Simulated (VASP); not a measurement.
Mg6V: band structure with vdW-DF

The system is Mg6V.

```
Mg V
1.0
    -0.13799    4.40100    4.38076
     4.08752   -0.02856    4.27133
     4.18143    4.38550   -0.12248
Mg V
6 1
Direct
  0.99564 0.99916 0.50252
  0.50144 0.99714 0.50095
  0.00271 0.49771 0.50066
  0.49966 0.50135 0.99851
  0.99991 0.50118 0.00282
  0.49984 0.00100 0.99674
  0.00079 0.00245 0.99780
```

The cell comes from a database or a generator and needn't be the stable form of this composition.

```json
{
 "Program": "VASP 6.6.1",
 "Task": "band structure",
 "Functional": "vdW-DF",
 "Potentials or basis": "VASP PAW PBE potentials, release 64 (Mg, V_sv)",
 "Cutoff": "520 eV",
 "k mesh": "4 × 5 × 4",
 "Occupations": "gaussian, width 0.05 eV",
 "Spin": "collinear spin, ferromagnetic start",
 "Starting moments": "[0.0, 0.0, 0.0, 0.0, 0.0, 0.0, 2.0] μB",
 "Monkhorst-Pack mesh": "yes",
 "Further INCAR settings": "ALGO = Normal; EDIFF = 1.00e-07; ISYM = 0; AMIX = 0.100000"
}
```

```json
{"Band gap along the path": "none (metal or under the smearing width)", "Net moment": "2.37 μB per cell"}
```

Levels at the corners of the path, in eV from the Fermi level:
Spin up:
```tsv
point	band 10	band 11	band 12	band 13	band 14	band 15	band 16	band 17
X	-1.59	-1.24	-0.91	-0.89	-0.58	0.08	0.75	0.93
Γ	-1.05	-0.97	-0.92	-0.88	-0.63	0.66	0.70	0.75
Y	-1.57	-1.23	-0.90	-0.89	-0.56	0.08	0.75	0.95
L	-2.07	-1.00	-0.96	-0.78	0.01	0.23	2.54	2.79
Γ	-1.05	-0.97	-0.92	-0.88	-0.63	0.66	0.70	0.75
Z	-1.66	-1.44	-0.93	-0.92	-0.66	0.11	0.71	0.83
N	-2.13	-1.00	-0.96	-0.82	0.00	0.23	2.55	2.79
Γ	-1.05	-0.97	-0.92	-0.88	-0.63	0.66	0.70	0.75
M	-2.09	-1.00	-0.93	-0.77	-0.02	0.22	2.56	2.69
R	-1.68	-1.50	-0.96	-0.93	-0.68	0.11	0.70	0.81
Γ	-1.05	-0.97	-0.92	-0.88	-0.63	0.66	0.70	0.75
```
Spin down:
| point | band 9 | band 10 | band 11 | band 12 | band 13 | band 14 | band 15 | band 16 |
| --- | --- | --- | --- | --- | --- | --- | --- | --- |
| X | -1.43 | -1.12 | -1.06 | -0.77 | 0.42 | 0.55 | 1.65 | 2.04 |
| Γ | -1.06 | -0.80 | -0.68 | -0.36 | 0.11 | 0.40 | 0.51 | 0.56 |
| Y | -1.41 | -1.08 | -1.05 | -0.74 | 0.43 | 0.55 | 1.63 | 2.03 |
| L | -2.27 | -1.81 | 0.34 | 0.55 | 0.77 | 1.65 | 1.80 | 2.60 |
| Γ | -1.06 | -0.80 | -0.68 | -0.36 | 0.11 | 0.40 | 0.51 | 0.56 |
| Z | -1.50 | -1.33 | -1.25 | -0.86 | 0.42 | 0.53 | 1.72 | 2.04 |
| N | -2.73 | -1.84 | 0.39 | 0.42 | 0.65 | 1.73 | 1.87 | 2.65 |
| Γ | -1.06 | -0.80 | -0.68 | -0.36 | 0.11 | 0.40 | 0.51 | 0.56 |
| M | -2.47 | -1.82 | 0.33 | 0.50 | 0.72 | 1.71 | 1.84 | 2.67 |
| R | -1.52 | -1.40 | -1.33 | -0.88 | 0.44 | 0.54 | 1.71 | 2.05 |
| Γ | -1.06 | -0.80 | -0.68 | -0.36 | 0.11 | 0.40 | 0.51 | 0.56 |

Run time: 11 min on 1 thread of Intel(R) Xeon(R) 6975P-C (Granite Rapids) (shared host), peak memory 1 GiB.

Caveat: the log is that of the step along the path at fixed density, whose energy, stress, charges and moments have no meaning.
